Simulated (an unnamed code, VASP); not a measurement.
# Cross-check of CaF2 (Fluorite) between VASP and the unnamed code

One calculation is typed for both programs; each brings its own data sets and cutoff. How far apart do they land?

Main program and level: unnamed code; plane waves, with VASP 6.6.1 beside it; relaxation of cell and atoms at r2SCAN and relaxation of cell and atoms at PBE with D3(BJ).

## (1) Set-up

It takes space group Fm-3m (No. 225, cubic). The conventional cell has a = 5.462 Å, b = 5.462 Å, c = 5.462 Å, α = 90.00°, β = 90.00°, γ = 90.00°. Nearest to Ca lie 8 F at 2.37 Å. Nearest to F lie 4 Ca at 2.37 Å. Farther neighbours and most contacts between anions are not listed.

## (2) VASP: relaxation of cell and atoms, r2SCAN

The relaxed volume is the usual yardstick between codes: its relative difference is about their pressure difference at one cell divided by the bulk modulus.

Lines of VASP's logs that name or quote its potential files are left out.

The input, INCAR:

```
SYSTEM = CaF2
PREC = Accurate
ENCUT = 560
EDIFF = 1E-06
NELM = 100
ISMEAR = -1
SIGMA = 0.05
LREAL = .FALSE.
ALGO = Normal
METAGGA = R2SCAN
LASPH = .TRUE.
NBANDS = 18
LORBIT = 11
LWAVE = .FALSE.
LCHARG = .FALSE.
KPAR = 4
IBRION = 2
NSW = 60
ISIF = 3
EDIFFG = -0.01
```

The input, POSCAR:

```
CaF2
1.0
    0.0000000000      2.7310000000      2.7310000000
    2.7310000000      0.0000000000      2.7310000000
    2.7310000000      2.7310000000      0.0000000000
Ca F
1 2
Direct
    0.0000000000      0.0000000000      0.0000000000
    0.2500000000      0.2500000000      0.2500000000
    0.7500000000      0.7500000000      0.7500000000
```

The input, KPOINTS:

```
Automatic mesh
0
Gamma
8 8 8
0 0 0
```

Potentials, in the order of the species: Ca_sv and F (PBE family, release 64).

On the command line:

```bash
$ mpirun -np 4 vasp_std
```

Numbers of over 12 decimals in the logs are rounded to 6 here.

Output:

```text
[banner, memory and clock lines left out]
running    4 mpi-ranks, on    1 nodes
 distrk:  each k-point on    1 cores,    4 groups
 distr:  one band on    1 cores,    1 groups

 POSCAR found type information on POSCAR CaF
 POSCAR found :  2 types and       3 ions
|                                                                             |
|               ----> ADVICE to this user running VASP <----                  |
|                                                                             |
|     You enforced a specific xc type in the INCAR file but a different       |
|     [... a line on the potential file left out ...]
|     I HOPE YOU KNOW WHAT YOU ARE DOING!                                     |
|                                                                             |

 LDA part: xc-table for (None), standard interpolation
 POSCAR, INCAR and KPOINTS ok, starting setup
 FFT: planning ... GRIDC
 FFT: planning ... GRID_SOFT
 FFT: planning ... GRID
 WAVECAR not read
 entering main loop
       N       E                     dE             d eps       ncg     rms          rms(c)
DAV:   1     0.224761510102E+03    0.22476E+03   -0.14380E+04  1044   0.146E+03
DAV:   2    -0.219958386868E+02   -0.24676E+03   -0.23863E+03  1274   0.386E+02
DAV:   3    -0.333089480333E+02   -0.11313E+02   -0.11281E+02  1186   0.901E+01
DAV:   4    -0.337623032753E+02   -0.45336E+00   -0.45263E+00  1742   0.133E+01
DAV:   5    -0.337657204586E+02   -0.34172E-02   -0.34169E-02  1176   0.133E+00    0.703E+00
DAV:   6    -0.259224839041E+02    0.78432E+01   -0.27686E+00  1400   0.157E+01    0.302E+00
DAV:   7    -0.259502108610E+02   -0.27727E-01   -0.10645E+00  1206   0.748E+00    0.204E+00
DAV:   8    -0.259890783872E+02   -0.38868E-01   -0.57216E-01  1080   0.619E+00    0.137E+00
DAV:   9    -0.259519118687E+02    0.37167E-01   -0.21118E-01  1108   0.351E+00    0.100E-01
DAV:  10    -0.259522215120E+02   -0.30964E-03   -0.55118E-03  1422   0.753E-01    0.131E-01
DAV:  11    -0.259521362080E+02    0.85304E-04   -0.24841E-03  1096   0.384E-01    0.443E-02
DAV:  12    -0.259520965237E+02    0.39684E-04   -0.20001E-04  1252   0.115E-01    0.444E-03
DAV:  13    -0.259520964941E+02    0.29569E-07   -0.11083E-05  1268   0.274E-02    0.471E-03
DAV:  14    -0.259520958084E+02    0.68573E-06   -0.14933E-06   656   0.942E-03
   1 F= -.25952096E+02 E0= -.25952096E+02  d E =-.259521E+02
 curvature:   0.00 expect dE= 0.000E+00 dE for cont linesearch  0.000E+00
 trial: gam= 0.00000 g(F)=  0.266E-47 g(S)=  0.943E-03 ort = 0.000E+00 (trialstep = 0.100E+01)
 search vector abs. value=  0.943E-03
 bond charge predicted
       N       E                     dE             d eps       ncg     rms          rms(c)
DAV:   1    -0.259624775930E+02   -0.10381E-01   -0.23063E-01  1132   0.467E+00    0.751E-01
DAV:   2    -0.259534814923E+02    0.89961E-02   -0.35505E-02  1104   0.150E+00    0.198E-01
DAV:   3    -0.259526241467E+02    0.85735E-03   -0.14057E-03  1392   0.423E-01    0.791E-02
DAV:   4    -0.259524788584E+02    0.14529E-03   -0.74503E-04  1660   0.230E-01    0.222E-02
DAV:   5    -0.259524801434E+02   -0.12849E-05   -0.10059E-05  1172   0.317E-02    0.213E-02
DAV:   6    -0.259525068212E+02   -0.26678E-04   -0.18713E-05  1674   0.413E-02    0.518E-03
DAV:   7    -0.259525112005E+02   -0.43793E-05   -0.27663E-06  1556   0.107E-02    0.333E-03
DAV:   8    -0.259525127768E+02   -0.15762E-05   -0.11186E-07   588   0.300E-03    0.194E-03
DAV:   9    -0.259525128758E+02   -0.99004E-07   -0.14815E-07   528   0.350E-03
   2 F= -.25952513E+02 E0= -.25952513E+02  d E =-.417067E-03
 trial-energy change:   -0.000417  1 .order   -0.000421   -0.000943    0.000101
 step:   0.9030(harm=  0.9030)  dis= 0.00000  next Energy=   -25.952522 (dE=-0.426E-03)
 reached required accuracy - stopping structural energy minimisation
```

Parts of OUTCAR (step 2):

```text
ion  position               nearest neighbor table
   1  0.000  0.000  0.000-   3 2.37   3 2.37   3 2.37   2 2.37   3 2.37   2 2.37   2 2.37   2 2.37

  LATTYP: Found a face centered cubic cell.
 ALAT       =     5.4620000000

 Subroutine GETGRP returns: Found 48 space group operations
 (whereof 48 operations were pure point group operations)

The static configuration has the point symmetry O_h .

 Found     29 irreducible k-points:

   k-points           NKPTS =     29   k-points in BZ     NKDIM =     29   number of bands    NBANDS=     18

   dimension x,y,z NGX =    30 NGY =   30 NGZ =   30
   dimension x,y,z NGXF=    60 NGYF=   60 NGZF=   60

   ENCUT  =  560.0 eV  41.16 Ry    6.42 a.u.   7.45  7.45  7.45*2*pi/ulx,y,z

   NELECT =      24.0000    total number of electrons

 k-points in reciprocal lattice and weights: Automatic mesh
   0.00000000  0.00000000  0.00000000       0.002
   0.12500000  0.00000000  0.00000000       0.016
   0.25000000  0.00000000  0.00000000       0.016
   0.37500000  0.00000000  0.00000000       0.016
   0.50000000  0.00000000  0.00000000       0.008
   0.12500000  0.12500000  0.00000000       0.012
   0.25000000  0.12500000  0.00000000       0.047
   0.37500000  0.12500000  0.00000000       0.047
   0.50000000  0.12500000  0.00000000       0.047
[...]
-0.37500000  0.50000000  0.12500000       0.023
  -0.25000000  0.50000000  0.25000000       0.012

 average (electrostatic) potential at core
       1 -49.6976       2 -81.2475       3 -81.2475

 E-fermi :  -0.4288

 k-point     1 :       0.0000    0.0000    0.0000
  band No.  band energies     occupation
    ...
      8      -3.6256      2.00000
      9      -3.6256      2.00000
     10      -1.7648      2.00000
     11      -1.7648      2.00000
     12      -1.7648      2.00000
     13       6.4807      0.00000
     14       8.5249      0.00000
     15       8.5249      0.00000
     16      10.7054      0.00000
     17      10.7054      0.00000
    ...

 k-point     2 :       0.1250    0.0000    0.0000
  band No.  band energies     occupation
    ...
      8      -3.5549      2.00000
      9      -3.4979      2.00000
     10      -1.9405      2.00000
     11      -1.8356      2.00000
     12      -1.8356      2.00000
     13       6.8766      0.00000
     14       8.5539      0.00000
     15       8.5539      0.00000
     16      10.5519      0.00000
     17      10.6637      0.00000
    ...

 k-point     3 :       0.2500    0.0000    0.0000
  band No.  band energies     occupation
    ...
      8      -3.3689      2.00000
      9      -3.1953      2.00000
     10      -2.3127      2.00000
     11      -2.0166      2.00000
     12      -2.0166      2.00000
     13       7.7767      0.00000
     14       8.6237      0.00000
     15       8.6237      0.00000
     16      10.2972      0.00000
     17      10.5638      0.00000
    ...

  Total        0.0150284      0.0150284      0.0150284      0.0000000      0.0000000      0.0000000
  in kB        0.5950611      0.5950611      0.5950611      0.0000000      0.0000000      0.0000000
  external PRESSURE =       0.5950611 kB  Pullay stress =       0.0000000 kB

  energy-cutoff  :      560.00
  volume of cell :       40.46
      direct lattice vectors                 reciprocal lattice vectors
     0.000000000  2.724858599  2.724858599    -0.183495760  0.183495760  0.183495760
     2.724858599  0.000000000  2.724858599     0.183495760 -0.183495760  0.183495760
     2.724858599  2.724858599 -0.000000000     0.183495760  0.183495760 -0.183495760

 POSITION                                       TOTAL-FORCE (eV/Angst)
 -----------------------------------------------------------------------------------
      2.72486      5.44972      2.72486        -0.000000      0.000000     -0.000000
      1.36243      1.36243      1.36243         0.000000     -0.000000      0.000000
      4.08729      4.08729      4.08729        -0.000000      0.000000     -0.000000
 -----------------------------------------------------------------------------------
    total drift:                               -0.000000     -0.000000      0.000000

  FREE ENERGIE OF THE ION-ELECTRON SYSTEM (eV)
  ---------------------------------------------------
  free  energy   TOTEN  =       -25.9525128758 eV

  energy  without entropy=      -25.9525128757  energy(sigma->0) =      -25.95251288

 reached required accuracy - stopping structural energy minimisation

 total charge
# of ion       s       p       d       tot
------------------------------------------
    1        2.018   5.872   0.198   8.088
    2        1.734   4.419   0.000   6.153
    3        1.734   4.419   0.000   6.153
--------------------------------------------------
tot          5.486  14.710   0.198  20.394

[... 3 further parts left out ...]
```

CONTCAR:

```
CaF2
   1.00000000000000
     0.0000000000000000    2.7248585991327019    2.7248585991327019
     2.7248585991327019    0.0000000000000000    2.7248585991327019
     2.7248585991327019    2.7248585991327019   -0.0000000000000000
  Ca              F
     1     2
Direct
     1.0000000000000000    0.0000000000000000    1.0000000000000000
     0.2500000000000000    0.2500000000000000    0.2500000000000000
     0.7500000000000000    0.7500000000000000    0.7500000000000000
```

## (3) the unnamed code: relaxation of cell and atoms, r2SCAN

The unnamed code runs on its default PAW (the set named soft_2) files.

The same cell, functional, mesh and smearing now go to the unnamed code, which takes its cutoff from its data sets.

The input, input.yaml:

```yaml
crystal:
  lattice:
    - [0.0, 2.731, 2.731]
    - [2.731, 0.0, 2.731]
    - [2.731, 2.731, 0.0]
  atoms:
    - { symbol: Ca, position: [0.0, 0.0, 0.0] }
    - { symbol: F, position: [0.25, 0.25, 0.25] }
    - { symbol: F, position: [0.75, 0.75, 0.75] }
hamiltonian:
  xc: r2scan
  pseudopotentials: { kind: paw }
kpoints:
  mp_grid: { grid: [8, 8, 8] }
scf:
  occupations: { method: fermi_dirac, width: 0.05 }
relax:
  f_tol: 0.01
  max_steps: 60
  cell: { stress_tol: 0.05 }
output:
  forces: true
  stress: true
```

On the command line:

```bash
$ dft run input.yaml --threads 4 --pin off --max-ram 9216MiB --backend cpu --events-out ev --progress --plain --runs-dir out
```

Output:

```text
Engine: dft, x86_64-unknown-linux-gnu
Pseudopotentials: kind: paw
Pseudopotential: Ca, paw, valence charge 10, recommended cutoff 500 eV (meta_gga), Ca.paw
Pseudopotential: F, paw, valence charge 7, recommended cutoff 500 eV (meta_gga), F.paw
Functional definition: r2SCAN
  parameter k0 = 0.174
  parameter k1 = 0.065
  parameter a1 = 4.9479
  exchange = r2scan_x(k0 = k0, k1 = k1, a1 = a1)
  correlation = r2scan_c
Crystal: 3 atoms, lattice volume = 40.738 Å³
Basis set: ecut = 500 eV, 1037 PW (Γ), exchange–correlation on 120×120×120 points (64 copies of the dense FFT grid, shifted against one another)
Bands: 16, of which v1, the nominal top of the filled ones, is band 12 counted from 1 (11 counted from 0)
Symmetry: 48 space group operations
Space group: Fm-3m (ITA 225), of the structure as read, at distance tolerance 3.4e-5 Å
k-points: 29 of 512
Non-local potential: Ca, projectors of the file, l = 0: 3, l = 1: 2, l = 2: 2
Non-local potential: F, projectors of the file, l = 0: 2, l = 1: 2, l = 2: 1
PAW form: soft (Blöchl's): semilocal exchange-correlation on the pseudo side does not see the compensation charge
PAW frozen core: Ca, regenerated for the run's functional (the file was generated under x = pbe(κ = 0.804, μ = 0.219515), c = pbe(β = 0.066725))
PAW frozen core: F, regenerated for the run's functional (the file was generated under x = pbe(κ = 0.804, μ = 0.219515), c = pbe(β = 0.066725))
PAW one-centre angular grid: Ca, 302 points (default); XC on 160 Gauss nodes
PAW one-centre angular grid: F, 302 points (default); XC on 160 Gauss nodes
Initial density: superposition of atomic densities (neutral atoms: chi_scale 0, normalization atom), corrected by the library's trained network
Initial wavefunctions: pseudopotential atomic-orbital guess
Functional: x = r2scan, c = r2scan; τ floored in thin density (d = 2e-4 eV/Å³)
SCF iter   1: F=—  HF=-3448.048320 eV  |F-HF|=—  |Δ(HF+E_count)|=         —  Δρ=1.01e-2  dr2=4.01e-2  dr2_τ=6.93e-2  ethr=1.77e-3  ⟨swp⟩=6.6  Hψ=2851  notcnv=0
preconditioner: auto → none  [insulator: Δε(μ)=8.241 eV  Ē_g=19.778 eV  σ=0.050 eV  W_gap=1.00  n_scr=14 (ndim 8)  ℏωp=27.3 eV  f_vac=0.116  D(μ)=0.00/eV (n_scr^D=0)  ε∞_Penn≈2.9]
SCF iter   2: F=—  HF=-3448.119213 eV  |F-HF|=—  |Δ(HF+E_count)|=   7.09e-2  Δρ=6.29e-3  dr2=5.23e-3  dr2_τ=1.53e-3  ethr=1.67e-4  ⟨swp⟩=2.7  Hψ=1163  notcnv=0
SCF iter   3: F=—  HF=-3448.117976 eV  |F-HF|=—  |Δ(HF+E_count)|=   1.24e-3  Δρ=1.79e-3  dr2=5.03e-4  dr2_τ=1.08e-4  ethr=2.18e-5  ⟨swp⟩=2.0  Hψ=842  notcnv=0
SCF iter   4: F=—  HF=-3448.117925 eV  |F-HF|=—  |Δ(HF+E_count)|=   5.07e-5  Δρ=3.98e-4  dr2=1.73e-5  dr2_τ=7.19e-6  ethr=2.09e-6  ⟨swp⟩=2.0  Hψ=671  notcnv=0
SCF iter   5: F=—  HF=-3448.117930 eV  |F-HF|=—  |Δ(HF+E_count)|=   4.92e-6  Δρ=3.57e-5  dr2=1.40e-7  dr2_τ=4.66e-8  ethr=7.22e-8  ⟨swp⟩=2.0  Hψ=769  notcnv=0
SCF iter   6: F=-3448.117930 eV  HF=-3448.117930 eV  |F-HF|=5.37e-11  |Δ(HF+E_count)|=   1.38e-7  Δρ=2.25e-6  dr2=6.61e-10  dr2_τ=1.64e-10  ethr=4.17e-10  ⟨swp⟩=4.0  Hψ=1501  notcnv=0
SCF 1 converged in 6 iterations: F = -3448.117930 eV  dr2 = 6.61e-10
  greatest PAW one-centre occupation: 0.995 electrons in one spin orbital (limit 2), on the Ca atom at site 0 (counted from 0), in its partial waves of l = 0
relax step   1: F+E_penalty+E_count = -3448.11793038 eV  Δ(F+E_penalty+E_count) = +0.000e0 eV  max|allowed force component| = 5.011e-18 eV/Å  Δτ_max = 0.0000 Å  P = -1.093 GPa  Ω = 40.738 Å³  (6 SCF iters, dr2 threshold 1.00e-7 eV, accepted)
[...]
relax step   2: F+E_penalty+E_count = -3448.11996989 eV  Δ(F+E_penalty+E_count) = -2.040e-3 eV  max|allowed force component| = 3.277e-17 eV/Å  Δτ_max = 0.0000 Å  P = -0.163 GPa  Ω = 40.299 Å³  energy of the carried Pulay correction = +3.068e-4 eV  (5 SCF iters, dr2 threshold 3.00e-7 eV, accepted)
[...]
relax step   3: F+E_penalty+E_count = -3448.12006188 eV  Δ(F+E_penalty+E_count) = -9.199e-5 eV  max|allowed force component| = 3.932e-17 eV/Å  Δτ_max = 0.0000 Å  P = +0.003 GPa  Ω = 40.223 Å³  energy of the carried Pulay correction = +3.606e-4 eV  (4 SCF iters, dr2 threshold 6.67e-8 eV, accepted)
[...]
relax step   4: F+E_penalty+E_count = -3448.11967078 eV  Δ(F+E_penalty+E_count) = +3.911e-4 eV  max|allowed force component| = 3.084e-17 eV/Å  Δτ_max = 0.0000 Å  P = +0.014 GPa  Ω = 40.223 Å³  stress off target by 1.41e-2 GPa  SCF on the basis re-selected at this cell (its energy is not comparable with the rows above)  (5 SCF iters)
basis re-selected at this cell: Δ(F+E_penalty+E_count) = +3.911e-4 eV, ΔP = +0.011 GPa vs the last step (what re-selecting the basis moved, of the pressure what is left beyond the Pulay correction that the steps carried, after the strain that the cell walked since its last selection, with what the two solves' SCF thresholds leave and, on support functions, any second-order correction that the steps lacked; it is no m [...]
SCF converged after 5 iterations
Free energy (F): -3448.119671 eV
Harris-Foulkes:  -3448.119671 eV  (|F-HF|=4.09e-12)
Internal energy: -3448.119671 eV  (E = F + TS)
E sigma→0 (E₀):  -3448.119671 eV
Fermi energy:    6.954583 eV
--- Per-component energies (eV) ---
  E_band       = -206.273864
  E_kinetic    = 697.099351
  E_local      = -1780.105168  (includes V_loc(G=0)·N_el)
  E_nonlocal   = 208.410233
  E_hartree    = 634.558948
  E_xc         = -297.510826
  E_vxc        = -429.501089  (∫ρ·V_xc dr)
  E_paw        = -1269.964097  (= ΣΔE_a)
  E_vpaw       = -200.192750  (= ΣTr[D̂ρ^β])
  E_aug_tail   = 0.002145  (compensation charges beyond the density's cutoff)
  E_vtau       = 28.895497  (kinetic-family band-sum trace: ∫τ·v_τ [+ j·A + Jᵃ·Aᵃ] dr)
  E_ewald      = -1640.326810
  E_core_change = -0.283448  (= ΣΔE_core)
  E_smearing   = -0.000000  (= −TS)
  E_closure    = -0.000000  (closes the sum)
  Σ components = -3448.119671   (vs F -3448.119671, Δ=0.00e0)
--- Forces (eV/Å), atoms counted from 1 ---
  atom   1  Ca     0.00000000    -0.00000000    -0.00000000
  atom   2  F     -0.00000000     0.00000000     0.00000000
  atom   3  F      0.00000000    -0.00000000    -0.00000000
  max |Σ_I F_I| component: 8.10e-18 eV/Å
--- Stress (GPa, compression-positive) ---
        0.014058       0.000000      -0.000000
        0.000000       0.014058       0.000000
       -0.000000       0.000000       0.014058
  P = ⅓ Tr σ = 0.0141 GPa (0.141 kbar)
--- Relaxed structure (3 steps of the walk, 3 accepted, 1 SCFs on fresh bases) ---
  F+E_penalty+E_count = -3448.11967078 eV   max|allowed force component| = 3.084e-17 eV/Å   (the final SCF, on the basis selected at the relaxed cell)
  cell:  # Å, volume = 40.2229 Å³
    - [0, 2.719451, 2.719451]
    - [2.719451, 0, 2.719451]
    - [2.719451, 2.719451, 0]
  atoms:
    - { symbol: Ca, position: [0, 0, 0] }
    - { symbol: F, position: [0.25, 0.25, 0.25] }
    - { symbol: F, position: [0.750000, 0.750000, 0.750000] }
```

Wall time 2.3 s (4 threads of Intel Xeon Platinum 8488C (Sapphire Rapids), shared host); peak memory 0.49 GiB; 7.3 s of CPU time.

## (4) Comparison

Known differences besides the PAW data sets themselves: VASP keeps PBE cores, the unnamed code makes them for the functional; both relaxations stop at a tolerance, which leaves soft axes loose, and VASP keeps its plane-wave basis; the cutoff is 500 eV in the unnamed code and 560 eV in VASP; the unnamed code adds a Pulay correction to the stress that steers its cell, VASP none. Total energies have different zeros and are not compared.

Both answers:

```
                                         quantity  unnamed  VASP  difference
                                      volume (Å³)   40.22  40.46     -0.59 %
edge a after relaxation, in the typed setting (Å)   3.846  3.853     -0.20 %
```

The walks stopped with 0.01 GPa left in the unnamed code and 0.06 GPa in VASP; each walk ends within a tolerance, so the volume difference is uncertain by about these residues over the bulk modulus, most in soft cells.

(Part 1 of 2 ends here.)

[Lines on the potential files, build, host, timing and source positions are cut from VASP's logs without a mark.]

[Logs are printed without paths, hosts, clocks, repeated set-up lines and the standing remarks that a program may print on its own settings, such as how far it seeks lower states.]

[Hosts, paths, dates, database ids (printed as entryN), source tags and the programs' standing remarks are cut or masked in the printed files.]
